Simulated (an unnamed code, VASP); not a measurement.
# ZnSe (Stilleite) in two plane-wave programs

One calculation is typed for both programs; each brings its own data sets. How far apart do they land? The cell is taken from a series of runs on this material, whose earlier steps may have relaxed, scaled, displaced or heated it; both programs get it as it stands.

Method: plane waves, with VASP 6.6.1 beside it; PBE, in the unnamed code.

### 1. The structure

It takes space group R3m (No. 160, trigonal). The conventional cell has a = 4.135 Å, b = 4.135 Å, c = 9.814 Å, α = 90.00°, β = 90.00°, γ = 120.00°. Nearest to Zn lie 4 Se at 2.48 to 2.51 Å. Se has 4 Zn at 2.48 to 2.51 Å nearest. Farther neighbours and most contacts between anions are not listed.

### 2. The unnamed code: zone-centre phonons, PBE

The unnamed code runs on its PAW soft_1 files.

Second derivatives magnify differences that forces hide, and they need a tight electronic threshold.

Contents of input.yaml:

```yaml
crystal:
  lattice:
    - [-0.0603738108, 2.8632669978, 2.8632669978]
    - [2.8632669978, -0.0603738108, 2.8632669978]
    - [2.8632669978, 2.8632669978, -0.0603738108]
  atoms:
    - { symbol: Zn, position: [0.0015809037, 0.0015809037, 0.0015809037] }
    - { symbol: Se, position: [0.7484190963, 0.7484190963, 0.7484190963] }
kpoints:
  mp_grid: { grid: [12, 12, 12] }
hamiltonian:
  xc: pbe
  pseudopotentials: { kind: paw, paw: { folder: soft_1 } }
scf:
  occupations: { method: fixed }
output:
  eigenvalues: true
phonons:
  method: dfpt
  dielectric: true
  rigid_motions: translations
```

Started as:

```
> dft run input.yaml --threads 4 --pin off --max-ram 10240MiB --backend cpu --events-out ev --progress --plain --runs-dir out
```

Numbers of over 12 decimals in the logs are rounded to 6 here.

What it wrote:

```text
Engine: dft, x86_64-unknown-linux-gnu
Pseudopotentials: kind: paw
Pseudopotential: Zn, paw, valence charge 12, recommended cutoff 420 eV (normal), soft_1/Zn.paw
Pseudopotential: Se, paw, valence charge 16, recommended cutoff 420 eV (normal), soft_1/Se.paw
Functional definition: PBE
  parameter kappa = 0.804
  parameter beta = 0.066725
  exchange = pbe_x(kappa = kappa, mu = beta*pi^2/3)
  correlation = pbe_c(beta = beta)
Crystal: 2 atoms, lattice volume = 48.432 Å³
Basis set: ecut = 420 eV, 941 PW (Γ), exchange–correlation on 60×60×60 points (8 copies of the dense FFT grid, shifted against one another)
Bands: 18, of which v1, the nominal top of the filled ones, is band 14 counted from 1 (13 counted from 0)
Symmetry: 6 space group operations
k-points: 476 of 1728 (irreducible under 2 space group operations, time reversal used)
Non-local potential: Zn, projectors of the file, l = 0: 2, l = 1: 2, l = 2: 3, l = 3: 1
Non-local potential: Se, projectors of the file, l = 0: 2, l = 1: 2, l = 2: 3, l = 3: 1
PAW form: soft (Blöchl's): semilocal exchange-correlation on the pseudo side does not see the compensation charge
PAW one-centre angular grid: Zn, 590 points (default); XC on 64 Gauss nodes
PAW one-centre angular grid: Se, 590 points (default); XC on 64 Gauss nodes
Initial density: superposition of atomic densities (chi_scale 0.1, normalization cell, long waves kept (reshape's long-wave potential 0.00 eV rms))
Initial wavefunctions: pseudopotential atomic-orbital guess
Functional: x = pbe(κ = 0.804, μ = 0.219515), c = pbe(β = 0.066725)
SCF iter   1: F=—  HF=-8789.887010 eV  |F-HF|=—  |Δ(HF+E_count)|=         —  Δρ=6.07e-2  dr2=1.10e0  ethr=3.10e-3  ⟨swp⟩=4.3  Hψ=41206  notcnv=0  defer=787
preconditioner: auto → none  [insulator: Δε(μ)=0.775 eV  Ē_g=12.506 eV  n_scr=14 (ndim 8)  ℏωp=22.6 eV  f_vac=0.081  ε∞_Penn≈4.3]
SCF iter   2: F=—  HF=-8789.631222 eV  |F-HF|=—  |Δ(HF+E_count)|=   2.56e-1  Δρ=2.48e-2  dr2=2.08e-1  ethr=3.10e-3  ⟨swp⟩=3.0  Hψ=18935  notcnv=0  defer=919
SCF iter   3: F=—  HF=-8789.540361 eV  |F-HF|=—  |Δ(HF+E_count)|=   9.09e-2  Δρ=1.19e-2  dr2=3.60e-2  ethr=7.44e-4  ⟨swp⟩=2.0  Hψ=17185  notcnv=0  defer=920
SCF iter   4: F=—  HF=-8789.535024 eV  |F-HF|=—  |Δ(HF+E_count)|=   5.34e-3  Δρ=2.79e-3  dr2=2.25e-3  ethr=1.29e-4  ⟨swp⟩=2.0  Hψ=17170  notcnv=0  defer=918
SCF iter   5: F=—  HF=-8789.535188 eV  |F-HF|=—  |Δ(HF+E_count)|=   1.64e-4  Δρ=1.06e-3  dr2=3.45e-4  ethr=8.04e-6  ⟨swp⟩=2.0  Hψ=13858  notcnv=0  defer=946
SCF iter   6: F=—  HF=-8789.535295 eV  |F-HF|=—  |Δ(HF+E_count)|=   1.07e-4  Δρ=7.59e-5  dr2=2.12e-6  ethr=1.23e-6  ⟨swp⟩=2.3  Hψ=14144  notcnv=0  defer=946
SCF iter   7: F=—  HF=-8789.535296 eV  |F-HF|=—  |Δ(HF+E_count)|=   2.70e-7  Δρ=3.11e-5  dr2=3.84e-7  ethr=7.58e-9  ⟨swp⟩=2.0  Hψ=15232  notcnv=0  defer=6
SCF iter   8: F=—  HF=-8789.535296 eV  |F-HF|=—  |Δ(HF+E_count)|=   8.13e-8  Δρ=9.26e-6  dr2=2.26e-8  ethr=1.37e-9  ⟨swp⟩=2.0  Hψ=12376  notcnv=0  defer=12
SCF iter   9: F=—  HF=-8789.535296 eV  |F-HF|=—  |Δ(HF+E_count)|=   2.28e-9  Δρ=1.68e-6  dr2=8.40e-10  ethr=8.07e-11  ⟨swp⟩=2.0  Hψ=12148  notcnv=0  defer=12
SCF iter  10: F=-8789.535296 eV  HF=-8789.535296 eV  |F-HF|=2.18e-11  |Δ(HF+E_count)|=  1.06e-10  Δρ=1.59e-7  dr2=1.09e-11  ethr=1.00e-12  ⟨swp⟩=8.7  Hψ=52815  notcnv=0
SCF 1 converged in 10 iterations: F = -8789.535296 eV  dr2 = 1.09e-11
  greatest PAW one-centre occupation: 1.000 electrons in one spin orbital (limit 2), on the Se atom at site 1 (counted from 0), in its partial waves of l = 2
NSCF: frozen V_eff on 5 k-points
DFPT response loops at Γ: preconditioner auto → none (the input reference at scf.mixing.eps_inf says where Resta's filter doesn't serve); β = 0.50; Broyden in place of MSR1
── the response to a field inside a basis, on 14×14×14 k-points: an SCF that follows is theirs, and a resumed run solves both again ──
Bands: 15, of which v1, the nominal top of the filled ones, is band 14 counted from 1 (13 counted from 0)
k-points: 280
Initial density: handed on by an earlier stage of this run
Initial wavefunctions: pseudopotential atomic-orbital guess (no wavefunctions were taken with the density)
Eigensolver: Dense (280 Hₖ)
SCF iter   1: F=—  HF=-8789.533889 eV  |F-HF|=—  |Δ(HF+E_count)|=         —  Δρ=2.06e-4  dr2=7.17e-6  ethr=1.00e-1
preconditioner: auto → none  [insulator: Δε(μ)=1.026 eV  Ē_g=9.181 eV  n_scr=14 (ndim 8)  ℏωp=22.6 eV  f_vac=0.133  ε∞_Penn≈7.1]
SCF iter   2: F=—  HF=-8789.533888 eV  |F-HF|=—  |Δ(HF+E_count)|=   7.07e-7  Δρ=2.31e-4  dr2=1.09e-5  ethr=2.56e-8
SCF iter   3: F=—  HF=-8789.533894 eV  |F-HF|=—  |Δ(HF+E_count)|=   5.92e-6  Δρ=2.03e-4  dr2=1.16e-5  ethr=2.56e-8
SCF iter   4: F=-8789.533888 eV  HF=-8789.533888 eV  |F-HF|=2.06e-8  |Δ(HF+E_count)|=   5.76e-6  Δρ=1.24e-5  dr2=4.03e-8  ethr=2.56e-8
SCF 1 converged in 4 iterations: F = -8789.533888 eV  dr2 = 4.03e-8
DFPT response loops at Γ: mixed as the last ones told, above
WARN: field response: ε∞ stands inside a basis, on 14×14×14 points; the force constants stand on the 12×12×12 k-mesh, whose period is 11.57 times the interband length at k = (0.0000, 0.0000, 0.0000), direct gap 0.944 eV, under 14: take them and everything formed from them as unconverged, and compare with a denser kpoints.mp_grid
SCF converged after 10 iterations
Free energy (F): -8789.535296 eV
Harris-Foulkes:  -8789.535296 eV  (|F-HF|=2.18e-11)
Internal energy: -8789.535296 eV  (E = F + TS)
E sigma→0 (E₀):  -8789.535296 eV
Fermi energy:    5.824344 eV
--- Per-component energies (eV) ---
  E_band       = -406.218698
  E_kinetic    = 256.614128
  E_local      = -4932.475271  (includes V_loc(G=0)·N_el)
  E_nonlocal   = 466.492186
  E_hartree    = 2276.335799
  E_xc         = -162.749741
  E_vxc        = -140.337455  (∫ρ·V_xc dr)
  E_paw        = -4028.443005  (= ΣΔE_a)
  E_vpaw       = -609.183298  (= ΣTr[D̂ρ^β])
  E_aug_tail   = -0.000611  (compensation charges beyond the density's cutoff)
  E_ewald      = -2665.308780
  E_smearing   = -0.000000  (= −TS)
  E_closure    = -0.000000  (closes the sum)
  Σ components = -8789.535296   (vs F -8789.535296, Δ=0.00e0)
--- Band table (eV; the first three rows and the last of 476) ---
  k-point 0: bands = [... 10 lower, -0.2887, 5.6836, 5.6836, 5.8243, 6.7679, 11.4411, 11.4411, 11.8120]
  k-point 1: bands = [... 10 lower, -0.2890, 4.9579, 5.6236, 5.7531, 7.3921, 11.4007, 11.5550, 11.8875]
  k-point 2: bands = [... 10 lower, -0.2889, 3.8657, 5.4691, 5.5921, 8.0753, 11.4945, 11.8276, 12.1149]
  k-point 475: bands = [... 10 lower, -0.1349, 0.9454, 4.8486, 4.8486, 7.9537, 11.9725, 11.9725, 14.1145]
--- Phonons (Γ-DFPT): 2 representative perturbations + reference, on 476 of 1728 k-points (Σ response iterations 6) ---
  k mesh reduced under 2 symmetry operations, with k and −k counted as one. Each operation leaves every solved perturbation unchanged. A smaller set is not considered because the run solves the response to a homogeneous field
  ASR residual: 5.383e-5 → 0.000e0 eV/Å²; symmetrization residual: 1.381e-6 eV/Å²
  ASR residual per site (eV/Å²): 5.01e-5 5.38e-5
  Γ frequencies (cm⁻¹): 0.00 0.00 0.00 181.73 181.73 191.19
  ε∞ (high-frequency dielectric tensor):
        7.491021    -0.053827    -0.053827
       -0.053827     7.491021    -0.053827
       -0.053827    -0.053827     7.491021
  ε⁰ (static dielectric tensor: ions relaxed, cell fixed):
       11.333007    -0.305031    -0.305031
       -0.305031    11.333007    -0.305031
       -0.305031    -0.305031    11.333007
  ε⁰ − ε∞ (ionic part):
        3.841986    -0.251204    -0.251204
       -0.251204     3.841986    -0.251204
       -0.251204    -0.251204     3.841986
  softest optical mode at Γ: 181.73 cm⁻¹; the repairs (sum rule, projections) moved no ω² at Γ by more than (0.52 cm⁻¹)²
  Born effective charges Z* (e; rows j = field, columns β = displacement):
    site 0:
         2.14539   -0.03615   -0.03615
        -0.03615    2.14539   -0.03615
        -0.03615   -0.03615    2.14539
    site 1:
        -2.14539    0.03615    0.03615
         0.03615   -2.14539    0.03615
         0.03615    0.03615   -2.14539
  Z* charge neutrality: 4.208e-4 e pre-enforcement
  solved inside a basis spanned on kpoints, on 14×14×14 k-points transformed towards the longest dipole: ε∞ is read to err by 2.1e-2, Z* by 1.7e-2 e (field_mesh: kpoints solves on kpoints); Z* is corrected for what the basis lacks
  optical modes at Γ without the LO–TO term, one row a degenerate level:
      ω (cm⁻¹)  modes    IR ((D/Å)²/amu)
        181.73      2             6.1394
        191.19      1             2.7721
  optical modes at Γ + LO–TO along q̂ = [1.0000, 0.0000, 0.0000]:
      ω (cm⁻¹)  modes    IR ((D/Å)²/amu)
        181.73      1             3.0697
        187.86      1             2.8931
        227.49      1             2.9487
  optical modes at Γ + LO–TO along q̂ = [0.0000, 1.0000, 0.0000]:
      ω (cm⁻¹)  modes    IR ((D/Å)²/amu)
        181.73      1             3.0697
        187.86      1             2.8931
        227.49      1             2.9487
  optical modes at Γ + LO–TO along q̂ = [0.0000, 0.0000, 1.0000]:
      ω (cm⁻¹)  modes    IR ((D/Å)²/amu)
        181.73      1             3.0697
        187.86      1             2.8931
        227.49      1             2.9487
```

Run time: 2.4 min. Hardware: 4 threads of AMD EPYC (Zen 3), shared host; peak memory 1.8 GiB.

The column dr2 measures how far the density is from self-consistency, as an energy; F and HF (Harris–Foulkes) agree once it is small.

[end of part 1 of 2]

[Lines on the potential files, build, host, timing and source positions are cut from VASP's logs without a mark.]

[Logs are printed without paths, hosts, clocks, repeated set-up lines and the standing remarks that a program may print on its own settings, such as how far it seeks lower states.]

[Hosts, paths, dates, database ids (printed as entryN), source tags and the programs' standing remarks are cut or masked in the printed files.]

[VASP runs that did not converge can be left out without a line of their own.]
